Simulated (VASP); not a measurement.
Runs of VASP 6.6.1 on BiO. It takes space group R3m (No. 160, trigonal). Conventional cell: a = 4.000 Å, b = 4.000 Å, c = 9.367 Å, α = 90.00°, β = 90.00°, γ = 120.00°. Around Bi (site symmetry 3m) lie 4 O at 2.41 to 2.44 Å. Around O (site symmetry 3m) lie 4 Bi at 2.41 to 2.44 Å. The cell comes from a database or a generator and needn't be the stable form of this composition.

```csv
task,level,potentials or basis,cell,cutoff (eV),ladder,gap on the mesh (eV),pressure (GPa),V0 of scaled cells (Å³/atom),relaxed volume (Å³/atom),B0 (GPa)
relaxation of cell and atoms,PBE+D3(BJ),"VASP PAW PBE potentials, release 64 (Bi_d, O)",relaxed,600,gaps,none,0.0,-,21.20,-
single point,PBEsol,"VASP PAW PBE potentials, release 64 (Bi_d, O)","atoms moved at random, drawn with an rms of 0.05 Å",520,free,none,-2.9,-,-,-
relaxation of cell and atoms,LDA,"VASP PAW LDA potentials, release 64 (Bi_d, O)",relaxed,600,gaps,none,0.0,-,(b),-
equation of state,PBEsol,"VASP PAW PBE potentials, release 64 (Bi_d, O)","R3m, 21.63 Å³/atom",520,free,-,-,20.91,-,87
equation of state,PBE,"VASP PAW PBE potentials, release 64 (Bi_d, O)","R3m, 21.74 Å³/atom",520,gaps,-,-,(a),-,78
```

Alike in all rows: no spin polarisation; k mesh 8 × 8 × 8; smearing fermi-dirac 0.05 eV.

**Question.** Fill in the values left out.

**Answer.** (a) 21.78; (b) 20.34.

Caveats: spin-orbit coupling is left out, which moves the levels of the heavy elements; an odd number of electrons without spin polarisation forces a metal (some runs); a magnetic or distorted state may lie lower (some runs); the PAW data sets were made with another functional, which shifts forces and pressure a little (some runs); the cell was scaled at fixed shape and fractional positions, which overstates the stiffness of a crystal with free parameters, most of all of layers and chains (some runs); pairwise dispersion overbinds metals, which lowers pressure and volume (some runs).

A k mesh can miss the band edges, and the runs leave out spin-orbit coupling on Bi.

A gap of «none» marks a metal or a gap under the smearing width.

Wall time of the runs with 2 atoms in the input: PBE+D3(BJ) cell relaxation, 93 s; PBE equation of state, 3.3 min; PBEsol single point, 3.4 min; LDA cell relaxation, 3.9 min; PBEsol equation of state, 5.5 min. They ran on one MPI rank of various AMD EPYC and Intel Xeon processors. Launch command: `mpirun -np 1 vasp_std > vasp.out`. The times give a sense of scale, and aren't a controlled comparison. The hosts were shared with other jobs, which can slow a run.
